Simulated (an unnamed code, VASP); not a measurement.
# Cross-check of CdGa2Se4 between VASP and the unnamed code

One calculation is typed for both programs; each brings its own data sets. How far apart do they land? The cell is taken from a series of runs on this material, whose earlier steps may have relaxed, scaled, displaced or heated it; both programs get it as it stands.

Main program and level: unnamed code; plane waves, with VASP 6.6.1 beside it; PBEsol.

## Step 1: Starting point

The structure is tetragonal, space group I-4 (No. 82). Conventional cell: a = 5.731 Å, b = 5.731 Å, c = 10.764 Å, α = 90.00°, β = 90.00°, γ = 90.00°. Nearest to Cd lie 4 Se at 2.63 Å. Nearest to Ga lie 4 Se at 2.43 Å. Nearest to Ga lie 4 Se at 2.42 Å. Nearest to Se lie 2 Ga at 2.42 to 2.43 Å and 1 Cd at 2.63 Å. Farther neighbours and most contacts between anions are not listed.

Coordinates:

```cif
data_structure
_symmetry_space_group_name_H-M 'I-4'
_symmetry_Int_Tables_number 82
_cell_length_a 5.7305
_cell_length_b 5.7305
_cell_length_c 10.7642
_cell_angle_alpha 90.000
_cell_angle_beta 90.000
_cell_angle_gamma 90.000
_cell_volume 353.49
loop_
_atom_site_label
_atom_site_type_symbol
_atom_site_symmetry_multiplicity
_atom_site_Wyckoff_symbol
_atom_site_fract_x
_atom_site_fract_y
_atom_site_fract_z
_atom_site_occupancy
Cd1 Cd 2 a 0.00000 0.00000 0.00000 1
Ga1 Ga 2 c 0.00000 0.50000 0.25000 1
Ga2 Ga 2 b 0.50000 0.50000 0.00000 1
Se1 Se 8 g 0.27715 0.25565 0.13994 1
```

## Step 2: unnamed code: single point, PBEsol

The unnamed code runs on its PAW soft_1 files.

With cell and atoms fixed, the geometry can't cause a difference; cores, projectors, grids and the points listed under the comparison can.

Contents of input.yaml:

```yaml
crystal:
  lattice:
    - [-2.8652710014, 2.8652710014, 5.3820788765]
    - [2.8652710014, -2.8652710014, 5.3820788765]
    - [2.8652710014, 2.8652710014, -5.3820788765]
  atoms:
    - { symbol: Cd, position: [0.0, 0.0, 0.0] }
    - { symbol: Ga, position: [0.75, 0.25, 0.5] }
    - { symbol: Ga, position: [0.5, 0.5, 0.0] }
    - { symbol: Se, position: [0.395585686, 0.4170926415, 0.5327971423] }
    - { symbol: Se, position: [0.5829073585, 0.1157045008, -0.0215069554] }
    - { symbol: Se, position: [0.8842954992, 0.8627885437, 0.4672028577] }
    - { symbol: Se, position: [0.1372114563, 0.604414314, 1.0215069554] }
kpoints:
  mp_grid: { grid: [6, 6, 6] }
  band_path:
    path:
      - [[0.0, 0.0, 0.0], [0.5, -0.5, 0.0], [0.5, -0.5, 0.14171026], [0.32085513, -0.32085513, 0.32085513], [0.0, 0.0, 0.0], [0.5, 0.5, -0.5], [0.67914487, 0.32085513, -0.32085513], [0.5, 0.0, 0.0], [0.75, -0.25, -0.25], [0.85828974, 0.14171026, -0.5], [0.5, 0.5, -0.5]]
      - [[0.5, -0.5, 0.0], [0.75, -0.25, -0.25]]
    npoints: 5
scf:
  occupations: { method: fixed }
  n_extra_bands: 11
hamiltonian:
  xc: pbesol
  pseudopotentials: { kind: paw, paw: { folder: soft_1 }, xc_functional: pbe }
output:
  optics:
    e_range: [0, 8]
    de: 0.025
    sigma: 0.1
    nscf_kmesh: { grid: [8, 8, 8] }
    kdotp_interpolation: "on"
    bands: { spectra_wanted_up_to: 8 }
  write_bands: true
```

Command:

```
$ dft run input.yaml --threads 4 --pin off --max-ram 16384MiB --backend cpu --events-out ev --progress --plain --runs-dir out
```

Numbers of over 12 decimals in the logs are rounded to 6 here.

The log of the run:

```text
scf.n_extra_bands = 11 over 55 filled bands (N_el = 110.0): the run solves 66 bands
Engine: dft, aarch64-unknown-linux-gnu
Pseudopotentials: kind: paw
Pseudopotential: Cd, paw, valence charge 20, recommended cutoff 420 eV (normal), soft_1/Cd.paw
Pseudopotential: Ga, paw, valence charge 13, recommended cutoff 420 eV (normal), soft_1/Ga.paw
Pseudopotential: Se, paw, valence charge 16, recommended cutoff 420 eV (normal), soft_1/Se.paw
Functional definition: PBEsol
  exchange = pbesol_x
  correlation = pbesol_c
Crystal: 7 atoms, lattice volume = 176.743 Å³
Basis set: ecut = 420 eV, 3465 PW (Γ)
Bands: 66, of which v1, the nominal top of the filled ones, is band 55 counted from 1 (54 counted from 0)
Symmetry: 4 space group operations
Space group: I-4 (ITA 82), of the structure as read, at distance tolerance 5.6e-5 Å
k-points: 36 of 216 (time reversal used)
Non-local potential: Cd, projectors of the file, l = 0: 3, l = 1: 2, l = 2: 2, l = 3: 1
Non-local potential: Ga, projectors of the file, l = 0: 2, l = 1: 2, l = 2: 3, l = 3: 1
Non-local potential: Se, projectors of the file, l = 0: 2, l = 1: 2, l = 2: 3, l = 3: 1
PAW form: soft (Blöchl's): semilocal exchange-correlation on the pseudo side does not see the compensation charge
PAW frozen core: Cd, regenerated for the run's functional, and the local potential with it (the file was generated under x = pbe(κ = 0.804, μ = 0.219515), c = pbe(β = 0.066725))
PAW frozen core: Ga, regenerated for the run's functional, and the local potential with it (the file was generated under x = pbe(κ = 0.804, μ = 0.219515), c = pbe(β = 0.066725))
PAW frozen core: Se, regenerated for the run's functional, and the local potential with it (the file was generated under x = pbe(κ = 0.804, μ = 0.219515), c = pbe(β = 0.066725))
PAW one-centre angular grid: Cd, 590 points (default); XC on 64 Gauss nodes
PAW one-centre angular grid: Ga, 590 points (default); XC on 64 Gauss nodes
PAW one-centre angular grid: Se, 590 points (default); XC on 64 Gauss nodes
Initial density: superposition of atomic densities (chi_scale 0.1, normalization cell, long waves kept (reshape's long-wave potential 0.03 eV rms))
Initial wavefunctions: pseudopotential atomic-orbital guess
Functional: x = pbesol(κ = 0.804, μ = 0.123457), c = pbesol(β = 0.046)
SCF iter   1: F=—  HF=-37373.519496 eV  |F-HF|=—  |Δ(HF+E_count)|=         —  Δρ=5.55e-2  dr2=5.50e0  ethr=3.10e-3  ⟨swp⟩=5.0  Hψ=6993  notcnv=0  defer=316
preconditioner: auto → Resta (q_TF=auto, 2.521 Å⁻¹)  ε∞=3.3  [insulator: Δε(μ)=1.094 eV  Ē_g=14.365 eV  n_scr=60 (ndim 8)  ℏωp=22.0 eV  f_vac=0.045  ε∞_Penn≈3.3]
SCF iter   2: F=—  HF=-37371.824284 eV  |F-HF|=—  |Δ(HF+E_count)|=    1.70e0  Δρ=2.20e-2  dr2=6.30e-1  ethr=3.10e-3  ⟨swp⟩=2.9  Hψ=4948  notcnv=0  defer=312
SCF iter   3: F=—  HF=-37371.566323 eV  |F-HF|=—  |Δ(HF+E_count)|=   2.58e-1  Δρ=8.90e-3  dr2=1.01e-1  ethr=5.73e-4  ⟨swp⟩=2.0  Hψ=3422  notcnv=0  defer=309
SCF iter   4: F=—  HF=-37371.539788 eV  |F-HF|=—  |Δ(HF+E_count)|=   2.65e-2  Δρ=2.26e-3  dr2=9.29e-3  ethr=9.17e-5  ⟨swp⟩=2.3  Hψ=3889  notcnv=0  defer=324
SCF iter   5: F=—  HF=-37371.539215 eV  |F-HF|=—  |Δ(HF+E_count)|=   5.73e-4  Δρ=8.73e-4  dr2=1.87e-3  ethr=8.44e-6  ⟨swp⟩=2.0  Hψ=3470  notcnv=0  defer=324
SCF iter   6: F=—  HF=-37371.539937 eV  |F-HF|=—  |Δ(HF+E_count)|=   7.22e-4  Δρ=2.98e-4  dr2=2.06e-4  ethr=1.70e-6  ⟨swp⟩=2.0  Hψ=3406  notcnv=0  defer=324
SCF iter   7: F=—  HF=-37371.540098 eV  |F-HF|=—  |Δ(HF+E_count)|=   1.60e-4  Δρ=7.92e-5  dr2=1.39e-5  ethr=1.87e-7  ⟨swp⟩=2.0  Hψ=4065  notcnv=0  defer=257
SCF iter   8: F=—  HF=-37371.540091 eV  |F-HF|=—  |Δ(HF+E_count)|=   7.01e-6  Δρ=3.35e-5  dr2=1.90e-6  ethr=1.26e-8  ⟨swp⟩=2.0  Hψ=4144  notcnv=0  defer=158
SCF iter   9: F=—  HF=-37371.540160 eV  |F-HF|=—  |Δ(HF+E_count)|=   6.92e-5  Δρ=7.13e-6  dr2=9.06e-8  ethr=1.73e-9  ⟨swp⟩=2.0  Hψ=4187  notcnv=0  defer=158
SCF iter  10: F=—  HF=-37371.540160 eV  |F-HF|=—  |Δ(HF+E_count)|=   1.56e-7  Δρ=4.00e-6  dr2=2.19e-8  ethr=8.23e-11  ⟨swp⟩=2.0  Hψ=3358  notcnv=0  defer=158
SCF iter  11: F=—  HF=-37371.540160 eV  |F-HF|=—  |Δ(HF+E_count)|=   4.12e-9  Δρ=1.96e-6  dr2=6.09e-9  ethr=1.99e-11  ⟨swp⟩=2.0  Hψ=3334  notcnv=0  defer=158
SCF iter  12: F=—  HF=-37371.540160 eV  |F-HF|=—  |Δ(HF+E_count)|=   4.78e-9  Δρ=5.00e-7  dr2=5.55e-10  ethr=5.54e-12  ⟨swp⟩=2.0  Hψ=3334  notcnv=0  defer=158
SCF iter  13: F=—  HF=-37371.540160 eV  |F-HF|=—  |Δ(HF+E_count)|=  6.04e-10  Δρ=1.81e-7  dr2=7.49e-11  ethr=1.00e-12  ⟨swp⟩=2.0  Hψ=3333  notcnv=0  defer=158
SCF iter  14: F=—  HF=-37371.540160 eV  |F-HF|=—  |Δ(HF+E_count)|=  1.46e-11  Δρ=1.16e-7  dr2=1.96e-11  ethr=1.00e-12  ⟨swp⟩=2.0  Hψ=2578  notcnv=0  defer=158
SCF iter  15: F=-37371.540160 eV  HF=-37371.540160 eV  |F-HF|=7.28e-12  |Δ(HF+E_count)|=    0.00e0  Δρ=3.18e-8  dr2=1.61e-12  ethr=1.00e-12  ⟨swp⟩=9.9  Hψ=10035  notcnv=0
SCF 1 converged in 15 iterations: F = -37371.540160 eV  dr2 = 1.61e-12
  greatest PAW one-centre occupation: 1.000 electrons in one spin orbital (limit 2), on the Cd atom at site 0 (counted from 0), in its partial waves of l = 0
NSCF: frozen V_eff on 57 k-points
NSCF: frozen V_eff on 78 k-points
[...]
output.optics: what the bands over the 83 summed would add to eps1, eps2 and the energy-loss function is held between a lower and an upper bound (8 Lanczos steps). eps1, eps2 and their loss function (loss_summed_bands) are given on every row as the summed bands alone make them. Along an axis, on a row where the two bounds hold the loss function to about 1 % of the greater of itself and 0.5 % of |1/eps|, its cell (loss_completed) is given, with the completed eps1 and eps2 that it is formed of (a cell that is left empty reads nan in the table and null in the record). The two bounds hold it so along every axis on all 321 rows up to 8.000 eV. [rest of the remark cut]
SCF converged after 15 iterations
Free energy (F): -37371.540160 eV
Harris-Foulkes:  -37371.540160 eV  (|F-HF|=7.28e-12)
Internal energy: -37371.540160 eV  (E = F + TS)
E sigma→0 (E₀):  -37371.540160 eV
Fermi energy:    6.672175 eV
--- Per-component energies (eV) ---
  E_band       = -2239.883453
  E_kinetic    = 1106.490743
  E_local      = -17979.167437  (includes V_loc(G=0)·N_el)
  E_nonlocal   = -1470.719674
  E_hartree    = 9451.451772
  E_xc         = -618.218947
  E_vxc        = -667.550797  (∫ρ·V_xc dr)
  E_paw        = -16281.303725  (= ΣΔE_a)
  E_vpaw       = -2131.838193  (= ΣTr[D̂ρ^β])
  E_aug_tail   = -0.001598  (compensation charges beyond the density's cutoff)
  E_ewald      = -11586.173020
  E_core_change = 6.101726  (= ΣΔE_core)
  E_smearing   = -0.000000  (= −TS)
  E_closure    = -0.000000  (closes the sum)
  Σ components = -37371.540160   (vs F -37371.540160, Δ=0.00e0)
--- Band table (eV; the first three rows and the last of 36) ---
  k-point 0: bands = [... 51 lower, 4.8534, 6.4858, 6.6722, 6.6722, 8.0399, 9.5019, 9.6512, 11.5384, ... 7 higher]
  k-point 1: bands = [... 51 lower, 5.1703, 5.5835, 6.2590, 6.5963, 9.0621, 9.6156, 10.4844, 10.8889, ... 7 higher]
  k-point 2: bands = [... 51 lower, 5.3859, 5.5836, 6.0855, 6.3942, 9.4431, 9.6946, 10.1428, 11.1725, ... 7 higher]
  k-point 35: bands = [... 51 lower, 5.3471, 5.3471, 5.7924, 5.7924, 9.1100, 9.2645, 9.5652, 9.5652, ... 7 higher]
```

The job ended after 4.2 min (4 threads of Arm Neoverse V2, shared host; peak memory 3.8 GiB).

(Continued in part 2 of 2.)

[Lines on the potential files, build, host, timing and source positions are cut from VASP's logs without a mark.]

[Logs are printed without paths, hosts, clocks, repeated set-up lines and the standing remarks that a program may print on its own settings, such as how far it seeks lower states.]

[Hosts, paths, dates, database ids (printed as entryN), source tags and the programs' standing remarks are cut or masked in the printed files.]

[VASP runs that did not converge can be left out without a line of their own.]
